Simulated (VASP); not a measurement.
# Li2Pd (P6/mmm) in VASP: notebook

Runs on Li2Pd. Level: PBEsol. Tasks: single point.

All numbers are computed with VASP 6.6.1; they aren't measurements. Logs are shortened: lines on timing, memory, paths and dates and some standing lists are left out, and cuts for length are marked.

## (1) The cell of the first run

Symmetry: P6/mmm, No. 191, hexagonal system. The conventional cell has a = 4.114 Å, b = 4.114 Å, c = 2.654 Å, α = 90.00°, β = 90.00°, γ = 120.00°. Within 3.1 Å of Li (site symmetry -6m2) lie 5 Li at 2.38 to 2.65 Å and 6 Pd at 2.72 Å. Pd (site symmetry 6/mmm) has 2 Pd at 2.65 Å and 12 Li at 2.72 Å within 3.5 Å.

## (2) Single point, PBEsol

The input, INCAR:

```
PREC = Accurate ; ENCUT = 520
EDIFF = 1E-6 ; ISMEAR = 1
SIGMA = 0.3 ; LREAL = F
LASPH = T ; NELM = 60
ALGO = Normal ; ISIF = 2
LWAVE = F ; LCHARG = F
GGA = PS ; NBANDS = 15
```

The input, KPOINTS:

```
Automatic mesh
0
Gamma
  6 6 8
```

The input, POSCAR:

```
Li2Pd
1.0
    4.1136954836      0.0000000000      0.0000000000
   -2.0568477418      3.5625645439      0.0000000000
    0.0000000000      0.0000000000      2.6541228084
Li Pd
2 1
Direct
    0.3333333333      0.6666666667      0.5000000000
    0.6666666667      0.3333333333      0.5000000000
    0.0000000000      0.0000000000      0.0000000000
```

Potentials or basis: VASP PAW PBE potentials, release 64 (Li_sv, Pd).

The run is started by

```bash
> cat potpaw_PBE.64/Li_sv/POTCAR potpaw_PBE.64/Pd/POTCAR > POTCAR
> mpirun -np 1 vasp_std > vasp.out
```

OUTCAR:

```text
PREC = Accurate
   ENCUT = 520
   EDIFF = 1E-6
   ISMEAR = 1
   LREAL = F
   LASPH = T
   NELM = 60
   ISIF = 2
   GGA = PS

 ion  position               nearest neighbor table
   1  0.333  0.667  0.500-   2 2.38   2 2.38   2 2.38   3 2.72   3 2.72   3 2.72   3 2.72   3 2.72
                             3 2.72
   2  0.667  0.333  0.500-   1 2.38   1 2.38   1 2.38   3 2.72   3 2.72   3 2.72   3 2.72   3 2.72
                             3 2.72
   3  0.000  0.000  0.000-   1 2.72   1 2.72   2 2.72   2 2.72   1 2.72   2 2.72   1 2.72   2 2.72
                             2 2.72   2 2.72   1 2.72   1 2.72

  LATTYP: Found a hexagonal cell.
 ALAT       =     4.1136954836
 C/A-ratio  =     0.6451918522

  Lattice vectors:

 A1 = (   4.1136954836,   0.0000000000,   0.0000000000)
 A2 = (  -2.0568477418,   3.5625645439,   0.0000000000)
 A3 = (   0.0000000000,   0.0000000000,   2.6541228084)

Analysis of symmetry for initial positions (statically):
=====================================================================
 Subroutine PRICEL returns:
 Original cell was already a primitive cell.

 Routine SETGRP: Setting up the symmetry group for a
 hexagonal supercell.

 Subroutine GETGRP returns: Found 24 space group operations
 (whereof 24 operations were pure point group operations)
 out of a pool of 24 trial point group operations.

The static configuration has the point symmetry D_6h.

Analysis of symmetry for dynamics (positions and initial velocities):
=====================================================================
 Subroutine PRICEL returns:
 Original cell was already a primitive cell.

 Routine SETGRP: Setting up the symmetry group for a
 hexagonal supercell.

 Subroutine GETGRP returns: Found 24 space group operations
 (whereof 24 operations were pure point group operations)
 out of a pool of 24 trial point group operations.

The dynamic configuration has the point symmetry D_6h.

 Subroutine INISYM returns: Found 24 space group operations
 (whereof 24 operations are pure point group operations),
 and found     1 'primitive' translations

----------------------------------------------------------------------------------------

                                     Primitive cell

  volume of cell :      38.8970

  direct lattice vectors                    reciprocal lattice vectors
     4.113695484  0.000000000  0.000000000     0.243090429  0.140348334  0.000000000
    -2.056847742  3.562564544  0.000000000     0.000000000  0.280696669  0.000000000
     0.000000000  0.000000000  2.654122808     0.000000000  0.000000000  0.376772317

  length of vectors
     4.113695484  4.113695269  2.654122808     0.280696654  0.280696669  0.376772317

  position of ions in fractional coordinates (direct lattice)
     0.333333333  0.666666667  0.500000000
     0.666666667  0.333333333  0.500000000
     0.000000000  0.000000000  0.000000000

  ion indices of the primitive-cell ions
   primitive index   ion index
                 1           1
                 2           2
                 3           3

----------------------------------------------------------------------------------------

 KPOINTS: Automatic mesh

Automatic generation of k-mesh.
 Grid dimensions read from file:
 generate k-points for:    6    6    8

 Generating k-lattice:

  Cartesian coordinates                     Fractional coordinates (reciprocal lattice)
     0.040515072  0.023391389  0.000000000     0.166666667  0.000000000  0.000000000
     0.000000000  0.046782778  0.000000000     0.000000000  0.166666667  0.000000000
     0.000000000  0.000000000  0.047096540     0.000000000  0.000000000  0.125000000

  Length of vectors
     0.046782776  0.046782778  0.047096540

  Shift w.r.t. Gamma in fractional coordinates (k-lattice)
     0.000000000  0.000000000  0.000000000

 Subroutine IBZKPT returns following result:
 ===========================================

 Found     35 irreducible k-points:

 Following reciprocal coordinates:
            Coordinates               Weight
  0.000000  0.000000  0.000000      1.000000
  0.166667  0.000000  0.000000      6.000000
  0.333333  0.000000  0.000000      6.000000
  0.500000  0.000000  0.000000      3.000000
  0.166667  0.166667  0.000000      6.000000
  0.333333  0.166667  0.000000     12.000000
[... 16 lines left out ...]
  0.166667  0.000000  0.375000     12.000000
  0.333333  0.000000  0.375000     12.000000
 [... further k-points ...]
   k-points           NKPTS =     35   k-points in BZ     NKDIM =     35   number of bands    NBANDS=     15
   number of dos      NEDOS =    301   number of ions     NIONS =      3
   total plane-waves  NPLWV =  20480
   dimension x,y,z NGX =    32 NGY =   32 NGZ =   20
   dimension x,y,z NGXF=    64 NGYF=   64 NGZF=   40
   ions per type =               2   1
   NGX,Y,Z   is equivalent  to a cutoff of  12.93, 12.93, 12.53 a.u.
   NGXF,Y,Z  is equivalent  to a cutoff of  25.86, 25.86, 25.05 a.u.
 SYSTEM =  unknown system
   PREC   = accura    normal or accurate (medium, high low for compatibility)
   ISTART =      0    job   : 0-new  1-cont  2-samecut
   ICHARG =      2    charge: 1-file 2-atom 10-const
   ISPIN  =      1    spin polarized calculation?
   LNONCOLLINEAR =      F non collinear calculations
   LSORBIT =      F    spin-orbit coupling
   LASPH  =      T    aspherical Exc in radial PAW
   ENCUT  =  520.0 eV  38.22 Ry    6.18 a.u.   7.65  7.65  4.93*2*pi/ulx,y,z
   NELM   =     60;   NELMIN=  2; NELMDL= -5     # of ELM steps
   EDIFF  = 0.1E-05   stopping-criterion for ELM
   LREAL  =      F    real-space projection
   EDIFFG = 0.1E-04   stopping-criterion for IOM
   NSW    =      0    number of steps for IOM
   IBRION =     -1    ionic relax: 0-MD 1-quasi-New 2-CG
   NFREE  =      0    steps in history (QN), initial steepest desc. (CG)
   ISIF   =      2    stress and relaxation
   ISYM   =      2    0-nonsym 1-usesym 2-fastsym
   POTIM  = 0.5000    time-step for ionic-motion
   TEBEG  =    0.0;   TEEND  =   0.0 temperature during run
   PSTRESS=    0.0 pullay stress
   NELECT =      16.0000    total number of electrons
   NUPDOWN=      -1.0000    fix difference up-down
   EMIN   =  10.00;   EMAX   =-10.00  energy-range for DOS
   EFERMI =   0.00;   METHOD = LEGACY
   ISMEAR =     1;   SIGMA  =   0.30  broadening in eV -4-tet -1-fermi 0-gaus
   EFERMI_NEDOS =   21; number of points for ismear=-14 and -15
   IALGO  =     38    algorithm
   IMIX   =      4    mixing-type and parameters
     AMIX     =   0.40;   BMIX     =  1.00
     AMIX_MAG =   1.60;   BMIX_MAG =  1.00
  volume/ion in A,a.u.               =      12.97        87.50
  Fermi-wavevector in a.u.,A,eV,Ry     =   1.217520  2.300780 20.168672  1.482356
  Thomas-Fermi vector in A             =   2.352838
   LORBIT       =      0    0 simple, 1 ext, 2 COOP (PROOUT), +10 PAW based schemes
   GGA     = PS    functional components
   LHFCALC =     F    Hartree Fock is set to
   AEXX    =    0.0000 exact exchange contribution
   IVDW    =     0    specifies the selected vdW correction
   LEPSILON=     F    determine dielectric tensor
   LRPA    =     F    only Hartree local field effects (RPA)
 non-spin polarized calculation
 Methfessel and Paxton  Order N= 1 SIGMA  =   0.30
  energy-cutoff  :      520.00
  volume of cell :       38.90
 maximum number of plane-waves:      1102
 NGX is ok and might be reduce to    32
   NGX = 15   NGY = 15   NGZ =  9

 number of electron      16.0000002 magnetization

 Free energy of the ion-electron system (eV)
  ---------------------------------------------------
  ext. energy  EPLUGINS =         0.00000000
  ---------------------------------------------------
  free energy    TOTEN  =       -10.86980051 eV

  energy without entropy =      -10.86368950  energy(sigma->0) =      -10.86776351

 E-fermi :   4.9170     XC(G=0): -10.2858

 val. band max:        4.8608233173   @ k =   0.3333   0.1667   0.1250
 cond. band min:       4.9314176428   @ k =   0.5000   0.0000   0.3750
 fundamental gap:      0.0705943254
 Fermi energy:         4.9169588002

 k-point     1 :       0.0000    0.0000    0.0000
  band No.  band energies     occupation
      1     -40.0374      2.00000
      2     -39.9052      2.00000
      3      -0.3284      2.00000
      4       1.1411      2.00000
      5       1.8850      2.00000
      6       1.8850      2.00000
      7       3.9928      2.00012
      8       3.9928      2.00012
      9       9.4123     -0.00000
     10       9.4123     -0.00000
     11      10.9148     -0.00000
     12      10.9148     -0.00000
     13      14.6242      0.00000
     14      16.1931      0.00000
     15      16.8688      0.00000

 k-point     2 :       0.1667    0.0000    0.0000
  band No.  band energies     occupation
      1     -40.0293      2.00000
      2     -39.9131      2.00000
      3      -0.1342      2.00000
      4       1.2127      2.00000
      5       1.8895      2.00000
      6       2.0510      2.00000
      7       3.9667      2.00007
      8       3.9877      2.00011
      9       7.4865     -0.00000
     10       7.9862     -0.00000
     11      12.0681      0.00000
     12      12.7365      0.00000
     13      15.2360      0.00000
     14      17.2238      0.00000
     15      17.2877      0.00000

 k-point     3 :       0.3333    0.0000    0.0000
  band No.  band energies     occupation
      1     -40.0090      2.00000
      2     -39.9332      2.00000
      3       0.2381      2.00000
      4       1.4306      2.00000
      5       2.1206      2.00000
      6       2.4658      2.00000
      7       3.9156      2.00002
      8       3.9776      2.00009
      9       5.1347      0.06292
     10       6.4914     -0.00000
     11      12.5559      0.00000
     12      15.4909      0.00000
     13      16.7242      0.00000
     14      18.4514      0.00000
     15      19.9174      0.00000
[... 343 lines left out ...]
 k-point    23 :       0.1667    0.0000    0.3750
  band No.  band energies     occupation
      1     -40.0004      2.00000
      2     -39.8898      2.00000
      3       1.5797      2.00000
      4       1.8411      2.00000
      5       1.8936      2.00000
      6       2.6290      2.00000
      7       2.7773      2.00000
      8       4.2889      2.01169
      9       8.5699     -0.00000
     10      10.9957      0.00000
     11      11.1901      0.00000
     12      12.9149      0.00000
     13      13.9555      0.00000
     14      14.6834      0.00000
     15      18.0845      0.00000

 k-point    24 :       0.3333    0.0000    0.3750
  band No.  band energies     occupation
      1     -39.9814      2.00000
      2     -39.9088      2.00000
      3       1.5537      2.00000
      4       1.7262      2.00000
      5       2.1770      2.00000
      6       2.9937      2.00000
      7       3.0082      2.00000
      8       4.4310      2.04430
      9       7.0767     -0.00000
     10      10.4702     -0.00000
     11      10.6486     -0.00000
     12      12.8989      0.00000
     13      13.9581      0.00000
     14      15.3447      0.00000
     15      17.3263      0.00000

 [... further k-points ...]
[... 5 lines left out ...]
  --------------------------------------------------------------------------------------
  -------------------------------------------------------------------------------------
  Total        0.4455597      0.4455597      0.9465668      0.0000000      0.0000000      0.0000000
  in kB       18.3527279     18.3527253     38.9893483      0.0000000      0.0000000      0.0000000
  external PRESSURE =      25.2316005 kB  Pullay stress =       0.0000000 kB

 VOLUME and BASIS-vectors are now :
 -----------------------------------------------------------------------------
  energy-cutoff  :      520.00
  volume of cell :       38.90
      direct lattice vectors                 reciprocal lattice vectors
     4.113695484  0.000000000  0.000000000     0.243090429  0.140348334  0.000000000
    -2.056847742  3.562564544  0.000000000     0.000000000  0.280696669  0.000000000
     0.000000000  0.000000000  2.654122808     0.000000000  0.000000000  0.376772317

 POSITION                                       TOTAL-FORCE (eV/Angst)
 -----------------------------------------------------------------------------------
     -0.00000      2.37504      1.32706         0.000000      0.000000      0.000000
      2.05685      1.18752      1.32706        -0.000000     -0.000000      0.000000
      0.00000      0.00000      0.00000        -0.000000      0.000000      0.000000
 -----------------------------------------------------------------------------------
    total drift:                                0.000000     -0.000000     -0.000000

  FREE ENERGIE OF THE ION-ELECTRON SYSTEM (eV)
  ---------------------------------------------------
  free  energy   TOTEN  =       -10.8698005146 eV

  energy  without entropy=      -10.8636895021  energy(sigma->0) =      -10.86776351
```

Wall time 26 s (1 thread of Intel Xeon 8259CL, shared host); peak memory 0.16 GiB.

Results:

* Free energy: -10.8698 eV
* Band gap on the k mesh: zero (bands 8 and 9 overlap by 2.53 eV)

Caveat: the cutoff is under 1.25 times the usual one of these potentials, so pressure, stress and relaxed cells hold a basis-set (Pulay) error; so wide a smearing shifts energies and pressures; the PAW data sets were made with another functional, which shifts forces and pressure a little.

[end of part 1 of 2]
